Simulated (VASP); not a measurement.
CaF2, 6 atoms in the cell. Symmetry: Pmc2_1, No. 26, orthorhombic system. The conventional cell has a = 3.805 Å, b = 4.489 Å, c = 6.439 Å, α = 90.00°, β = 90.00°, γ = 90.00°. Ca (site symmetry m) is surrounded by 7 F at 2.39 to 2.62 Å. F (site symmetry m) is surrounded by 4 Ca at 2.60 to 2.62 Å and 2 F at 2.92 Å. Around F (site symmetry m) lie 3 Ca at 2.39 to 2.49 Å. The cell comes from a database or a generator and needn't be the stable form of this composition. The cell isn't the ideal one: volume scaled by 1.25.

```yaml
Program: VASP 6.6.1
Task: Wannier functions by SCDM
Functional: PBEsol
Potentials_or_basis: VASP PAW PBE potentials, release 64 (Ca_sv, F)
Cutoff: 520 eV
k_mesh: 4 × 4 × 3
Occupations: fermi-dirac, width 0.1 eV
Spin: no spin polarisation
Wannier_functions_beyond_the_filled_bands: 4
Centre_of_the_SCDM_window_over_the_Fermi_level_eV: 3
Width_of_the_SCDM_window_eV: 1
Further_INCAR_settings: ALGO = Normal; EDIFF = 1e-07; NBANDS = 36; ISYM = -1
```

Potentials or basis: VASP PAW PBE potentials, release 64 (Ca_sv, F).

Launch:

```console
$ cat potpaw_PBE.64/Ca_sv/POTCAR potpaw_PBE.64/F/POTCAR > POTCAR
$ cp INCAR.step1 INCAR
$ mpirun -np 1 vasp_std > vasp.out
$ cp INCAR.step2 INCAR
$ mpirun -np 1 vasp_std > vasp.out
```

Hardware: 1 thread of AMD EPYC 9R45 96-Core Processor (Zen 5), with other jobs on the host.

**Question.** How long does it take, and how much memory?

**Answer.** It took 4.1 min on 1 thread of AMD EPYC 9R45 96-Core Processor (Zen 5), on a shared host, peak memory 0.34 GiB. Counts: scf iterations 37, k points 48.
